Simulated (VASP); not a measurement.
# CaZn3 in VASP: single point with r2SCAN

Aim: the single point of CaZn3 with r2SCAN.

Everything below comes from runs of VASP 6.6.1. Logs are shortened: lines on timing, memory, paths and dates and some standing lists are left out, and cuts for length are marked.

## Step 1: The cell of the first run

The cell holds a slab with vacuum, 8 atoms: a = 4.695 Å, b = 4.695 Å, c = 19.267 Å, α = 90.00°, β = 90.00°, γ = 96.82°.

## Step 2: Single point, r2SCAN

POSCAR

```
CaZn3
1.0
    4.6951519935      0.0000000000      0.0000000000
   -0.5572695823      4.6619634120      0.0000000000
    0.0000000000      0.0000000000     19.2672129572
Ca Zn
2 6
Direct
    0.0000000000      0.0000000000      0.3633114979
    0.5000000000      0.5000000000      0.5455628340
    0.5000000000      0.5000000000      0.3633114979
    1.0000000000      0.5000000000      0.4544371660
    0.5000000000      0.0000000000      0.4544371660
    1.0000000000      0.0000000000      0.5455628340
    0.5000000000      0.0000000000      0.6366885021
    0.0000000000      0.5000000000      0.6366885021
```

INCAR.step1

```
ALGO = Normal ; DIPOL = 0.5 0.5 0.500
EDIFF = 1E-4 ; ENCUT = 520
GGA = PE ; IDIPOL = 3
ISMEAR = 1 ; LASPH = True
LCHARG = False ; LDIPOL = True
LREAL = False ; LWAVE = True
NBANDS = 56 ; NELM = 80
PREC = Accurate ; SIGMA = 0.05
```

INCAR.step2

```
ALGO = Normal ; DIPOL = 0.5 0.5 0.500
EDIFF = 1E-6 ; ENCUT = 520
IDIPOL = 3 ; ISIF = 2
ISMEAR = 1 ; ISTART = 1
LASPH = True ; LCHARG = False
LDIPOL = True ; LMIXTAU = True
LREAL = False ; LWAVE = False
METAGGA = R2SCAN ; NBANDS = 56
NELM = 80 ; PREC = Accurate
SIGMA = 0.05
```

KPOINTS

```
k-points
0
Gamma
  4 4 1
```

Potentials or basis: VASP PAW PBE potentials, release 64 (Ca_sv, Zn).

Run with:

```console
$ cat potpaw_PBE.64/Ca_sv/POTCAR potpaw_PBE.64/Zn/POTCAR > POTCAR
$ cp INCAR.step1 INCAR
$ mpirun -np 1 vasp_std > vasp.out
$ cp INCAR.step2 INCAR
$ mpirun -np 1 vasp_std > vasp.out
```

OUTCAR:

```text
EDIFF = 1E-6
   ENCUT = 520
   ISIF = 2
   ISMEAR = 1
   ISTART = 1
   LASPH = True
   LREAL = False
   METAGGA = R2SCAN
   NELM = 80
   PREC = Accurate

 ion  position               nearest neighbor table
   1  0.000  0.000  0.363-   5 2.93   5 2.93   4 2.93   4 2.93
   2  0.500  0.500  0.546-   4 2.93   4 2.93   5 2.93   5 2.93   8 2.93   8 2.93   7 2.93   7 2.93

   3  0.500  0.500  0.363-   4 2.93   4 2.93   5 2.93   5 2.93
   4  0.000  0.500  0.454-   2 2.93   2 2.93   6 2.93   6 2.93   3 2.93   3 2.93   1 2.93   1 2.93

   5  0.500  0.000  0.454-   6 2.93   6 2.93   2 2.93   2 2.93   1 2.93   1 2.93   3 2.93   3 2.93

   6  0.000  0.000  0.546-   5 2.93   5 2.93   4 2.93   4 2.93   7 2.93   7 2.93   8 2.93   8 2.93

   7  0.500  0.000  0.637-   6 2.93   6 2.93   2 2.93   2 2.93
   8  0.000  0.500  0.637-   2 2.93   2 2.93   6 2.93   6 2.93

  LATTYP: Found a base centered orthorhombic cell.
 ALAT       =     6.2334560000
 B/A-ratio  =     1.1266543968
 C/A-ratio  =     3.0909359041

  Lattice vectors:

 A1 = (   4.6951519935,   0.0000000000,   0.0000000000)
 A2 = (  -0.5572695823,   4.6619634120,   0.0000000000)
 A3 = (   0.0000000000,   0.0000000000,  19.2672129572)

Analysis of symmetry for initial positions (statically):
=====================================================================
 Subroutine PRICEL returns:
 Original cell was already a primitive cell.

 Routine SETGRP: Setting up the symmetry group for a
 base centered orthorhombic supercell.

 Subroutine GETGRP returns: Found  4 space group operations
 (whereof  4 operations were pure point group operations)
 out of a pool of  8 trial point group operations.

The static configuration has the point symmetry C_2v.

Analysis of symmetry for dynamics (positions and initial velocities):
=====================================================================
 Subroutine PRICEL returns:
 Original cell was already a primitive cell.

 Routine SETGRP: Setting up the symmetry group for a
 base centered orthorhombic supercell.

 Subroutine GETGRP returns: Found  4 space group operations
 (whereof  4 operations were pure point group operations)
 out of a pool of  8 trial point group operations.

The dynamic configuration has the point symmetry C_2v.

 Subroutine INISYM returns: Found  4 space group operations
 (whereof  4 operations are pure point group operations),
 and found     1 'primitive' translations

----------------------------------------------------------------------------------------

                                     Primitive cell

  volume of cell :     421.7328

  direct lattice vectors                    reciprocal lattice vectors
     4.695151993  0.000000000  0.000000000     0.212985650  0.025459321  0.000000000
    -0.557269582  4.661963412  0.000000000     0.000000000  0.214501898  0.000000000
     0.000000000  0.000000000 19.267212957     0.000000000  0.000000000  0.051901643

  length of vectors
     4.695151993  4.695151994 19.267212957     0.214501898  0.214501898  0.051901643

  position of ions in fractional coordinates (direct lattice)
     0.000000000  0.000000000  0.363311498
     0.500000000  0.500000000  0.545562834
     0.500000000  0.500000000  0.363311498
     1.000000000  0.500000000  0.454437166
     0.500000000  0.000000000  0.454437166
     0.000000000  0.000000000  0.545562834
     0.500000000  0.000000000  0.636688502
     1.000000000  0.500000000  0.636688502

  ion indices of the primitive-cell ions
   primitive index   ion index
                 1           1
                 2           2
                 3           3
                 4           4
                 5           5
                 6           6
                 7           7
                 8           8

----------------------------------------------------------------------------------------

 KPOINTS: k-points

Automatic generation of k-mesh.
 Grid dimensions read from file:
 generate k-points for:    4    4    1

 Generating k-lattice:

  Cartesian coordinates                     Fractional coordinates (reciprocal lattice)
     0.053246413  0.006364830  0.000000000     0.250000000 -0.000000000  0.000000000
     0.000000000  0.053625474  0.000000000     0.000000000  0.250000000  0.000000000
     0.000000000  0.000000000  0.051901643     0.000000000  0.000000000  1.000000000

  Length of vectors
     0.053625474  0.053625474  0.051901643

  Shift w.r.t. Gamma in fractional coordinates (k-lattice)
     0.000000000  0.000000000  0.000000000

 Subroutine IBZKPT returns following result:
 ===========================================

 Found      7 irreducible k-points:

 Following reciprocal coordinates:
            Coordinates               Weight
  0.000000  0.000000  0.000000      1.000000
  0.250000  0.000000  0.000000      4.000000
  0.500000  0.000000  0.000000      2.000000
  0.250000  0.250000  0.000000      2.000000
  0.500000  0.250000  0.000000      4.000000
 -0.250000  0.250000  0.000000      2.000000
  0.500000  0.500000  0.000000      1.000000
   k-points           NKPTS =      7   k-points in BZ     NKDIM =      7   number of bands    NBANDS=     56
   number of dos      NEDOS =    301   number of ions     NIONS =      8
   total plane-waves  NPLWV = 186624
   dimension x,y,z NGX =    36 NGY =   36 NGZ =  144
   dimension x,y,z NGXF=    72 NGYF=   72 NGZF=  288
   ions per type =               2   6
   NGX,Y,Z   is equivalent  to a cutoff of  12.75, 12.75, 12.42 a.u.
   NGXF,Y,Z  is equivalent  to a cutoff of  25.49, 25.49, 24.85 a.u.
 SYSTEM =  unknown system
   PREC   = accura    normal or accurate (medium, high low for compatibility)
   ISTART =      1    job   : 0-new  1-cont  2-samecut
   ICHARG =      0    charge: 1-file 2-atom 10-const
   ISPIN  =      1    spin polarized calculation?
   LNONCOLLINEAR =      F non collinear calculations
   LSORBIT =      F    spin-orbit coupling
   LASPH  =      T    aspherical Exc in radial PAW
   ENCUT  =  520.0 eV  38.22 Ry    6.18 a.u.   8.73  8.73 35.82*2*pi/ulx,y,z
   NELM   =     80;   NELMIN=  2; NELMDL=  0     # of ELM steps
   EDIFF  = 0.1E-05   stopping-criterion for ELM
   LREAL  =      F    real-space projection
   EDIFFG = 0.1E-04   stopping-criterion for IOM
   NSW    =      0    number of steps for IOM
   IBRION =     -1    ionic relax: 0-MD 1-quasi-New 2-CG
   NFREE  =      0    steps in history (QN), initial steepest desc. (CG)
   ISIF   =      2    stress and relaxation
   ISYM   =      2    0-nonsym 1-usesym 2-fastsym
   POTIM  = 0.5000    time-step for ionic-motion
   TEBEG  =    0.0;   TEEND  =   0.0 temperature during run
   PSTRESS=    0.0 pullay stress
   NELECT =      92.0000    total number of electrons
   NUPDOWN=      -1.0000    fix difference up-down
   EMIN   =  10.00;   EMAX   =-10.00  energy-range for DOS
   EFERMI =   0.00;   METHOD = LEGACY
   ISMEAR =     1;   SIGMA  =   0.05  broadening in eV -4-tet -1-fermi 0-gaus
   EFERMI_NEDOS =   21; number of points for ismear=-14 and -15
   IALGO  =     38    algorithm
   IMIX   =      4    mixing-type and parameters
     AMIX     =   0.40;   BMIX     =  1.00
     AMIX_MAG =   1.60;   BMIX_MAG =  1.00
  volume/ion in A,a.u.               =      52.72       355.75
  Fermi-wavevector in a.u.,A,eV,Ry     =   0.985504  1.862332 13.214219  0.971218
  Thomas-Fermi vector in A             =   2.116816
   LORBIT       =      0    0 simple, 1 ext, 2 COOP (PROOUT), +10 PAW based schemes
   METAGGA = R2SCAN    functional components
   LHFCALC =     F    Hartree Fock is set to
   AEXX    =    0.0000 exact exchange contribution
   IVDW    =     0    specifies the selected vdW correction
   LEPSILON=     F    determine dielectric tensor
   LRPA    =     F    only Hartree local field effects (RPA)
 non-spin polarized calculation
 Methfessel and Paxton  Order N= 1 SIGMA  =   0.05
  energy-cutoff  :      520.00
  volume of cell :      421.73
 maximum number of plane-waves:     11381
 NGX is ok and might be reduce to    36
   NGX = 17   NGY = 17   NGZ = 71

 number of electron      91.9999906 magnetization

 dipolmoment           0.000000      0.000000      0.075937 electrons x Angstroem

 Free energy of the ion-electron system (eV)
  ---------------------------------------------------
  ext. energy  EPLUGINS =         0.00000000
  ---------------------------------------------------
  free energy    TOTEN  =       -65.50696535 eV

  energy without entropy =      -65.50639409  energy(sigma->0) =      -65.50677493

 E-fermi :  -1.2570     XC(G=0):  -5.0203

 val. band max:       -1.3259598156   @ k =  -0.2500   0.2500   0.0000
 cond. band min:      -1.2547517105   @ k =   0.2500   0.2500   0.0000
 fundamental gap:      0.0712081050
 Fermi energy:        -1.2569992531

 k-point     1 :       0.0000    0.0000    0.0000
  band No.  band energies     occupation
      1     -44.7630      2.00000
      2     -43.8884      2.00000
      3     -24.9706      2.00000
      4     -24.8784      2.00000
      5     -24.8665      2.00000
      6     -24.1001      2.00000
[... 48 lines left out ...]
     55       1.8680      0.00000
     56       2.2519      0.00000

 k-point     2 :       0.2500    0.0000    0.0000
  band No.  band energies     occupation
      1     -44.7628      2.00000
      2     -43.8881      2.00000
      3     -24.9698      2.00000
      4     -24.8831      2.00000
      5     -24.8689      2.00000
      6     -24.1074      2.00000
[... 48 lines left out ...]
     55       2.1437      0.00000
     56       2.4340      0.00000
[... 234 lines left out ...]
     55       2.0273      0.00000
     56       2.4129      0.00000

 k-point     7 :       0.5000    0.5000    0.0000
  band No.  band energies     occupation
      1     -44.7622      2.00000
      2     -43.8874      2.00000
      3     -24.9674      2.00000
      4     -24.8925      2.00000
      5     -24.8774      2.00000
      6     -24.1193      2.00000
[... 48 lines left out ...]
     55       2.1400      0.00000
     56       2.2729      0.00000

------------------------ aborting loop because EDIFF is reached ----------------------------------------

 vacuum level on the upper side and lower side of the slab       (xc-potential included)         0.254        -0.358

  FORCE on cell =-STRESS in cart. coord.  units (eV):
  Direction    XX          YY          ZZ          XY          YZ          ZX
  --------------------------------------------------------------------------------------
  -------------------------------------------------------------------------------------
  Total       -3.6171429     -3.4580201     -0.7000075      0.6655885      0.0000000      0.0000000
  in kB      -13.7416484    -13.1371356     -2.6593524      2.5285933      0.0000000      0.0000000
  external PRESSURE =      -9.8460455 kB  Pullay stress =       0.0000000 kB

 VOLUME and BASIS-vectors are now :
 -----------------------------------------------------------------------------
  energy-cutoff  :      520.00
  volume of cell :      421.73
      direct lattice vectors                 reciprocal lattice vectors
     4.695151993  0.000000000  0.000000000     0.212985650  0.025459321  0.000000000
    -0.557269582  4.661963412  0.000000000     0.000000000  0.214501898  0.000000000
     0.000000000  0.000000000 19.267212957     0.000000000  0.000000000  0.051901643

 POSITION                                       TOTAL-FORCE (eV/Angst)
 -----------------------------------------------------------------------------------
      0.00000      0.00000      7.00000        -0.000000      0.000000     -0.554078
      2.06894      2.33098     10.51148        -0.000000      0.000000     -0.016352
      2.06894      2.33098      7.00000        -0.000000      0.000000      0.869322
     -0.27863      2.33098      8.75574         0.000000      0.000000     -0.067409
      2.34758      0.00000      8.75574        -0.000000      0.000000     -0.067409
      0.00000      0.00000     10.51148        -0.000000      0.000000     -0.244238
      2.34758      0.00000     12.26721         0.000000      0.000000      0.040082
     -0.27863      2.33098     12.26721         0.000000      0.000000      0.040082
 -----------------------------------------------------------------------------------
    total drift:                               -0.000000     -0.000000     -0.011668

  FREE ENERGIE OF THE ION-ELECTRON SYSTEM (eV)
  ---------------------------------------------------
  free  energy   TOTEN  =       -65.5069653548 eV

  energy  without entropy=      -65.5063940943  energy(sigma->0) =      -65.50677493

 vacuum level on the upper side and lower side of the slab         2.757         2.131
```

It took 14 min on 1 thread of Intel Xeon Platinum 8259CL at 2.50GHz (Skylake/Cascade Lake), shared host; peak memory 0.56 GiB.

What came out:

```yaml
Free_energy: -65.5070 eV
Largest_force: 0.869 eV/Å
Band_gap_on_the_k_mesh: zero (bands 46 and 47 overlap by 0.69 eV)
```

Forces in eV/Å, atoms in the order of the input:
```
Ca   0.000  0.000 -0.554
Ca   0.000  0.000 -0.016
Zn   0.000  0.000  0.869
Zn   0.000  0.000 -0.067
Zn   0.000  0.000 -0.067
Zn   0.000  0.000 -0.244
Zn   0.000  0.000  0.040
Zn   0.000  0.000  0.040
```

Levels at points of the mesh, in eV from the Fermi level:
| k point | band 43 | band 44 | band 45 | band 46 | band 47 | band 48 | band 49 | band 50 |
| --- | --- | --- | --- | --- | --- | --- | --- | --- |
| (0.00, 0.00, 0.00) | -1.03 | -0.88 | -0.58 | -0.27 | 0.28 | 0.73 | 1.11 | 2.03 |
| (0.50, 0.00, 0.00) | -2.04 | -1.67 | -0.14 | 0.11 | 0.23 | 0.96 | 1.84 | 2.00 |
| (0.50, 0.50, 0.00) | -3.52 | -2.46 | -1.59 | -1.04 | -0.50 | 0.22 | 0.26 | 1.70 |

Caveat: the PAW data sets were made with another functional, which shifts forces and pressure a little.
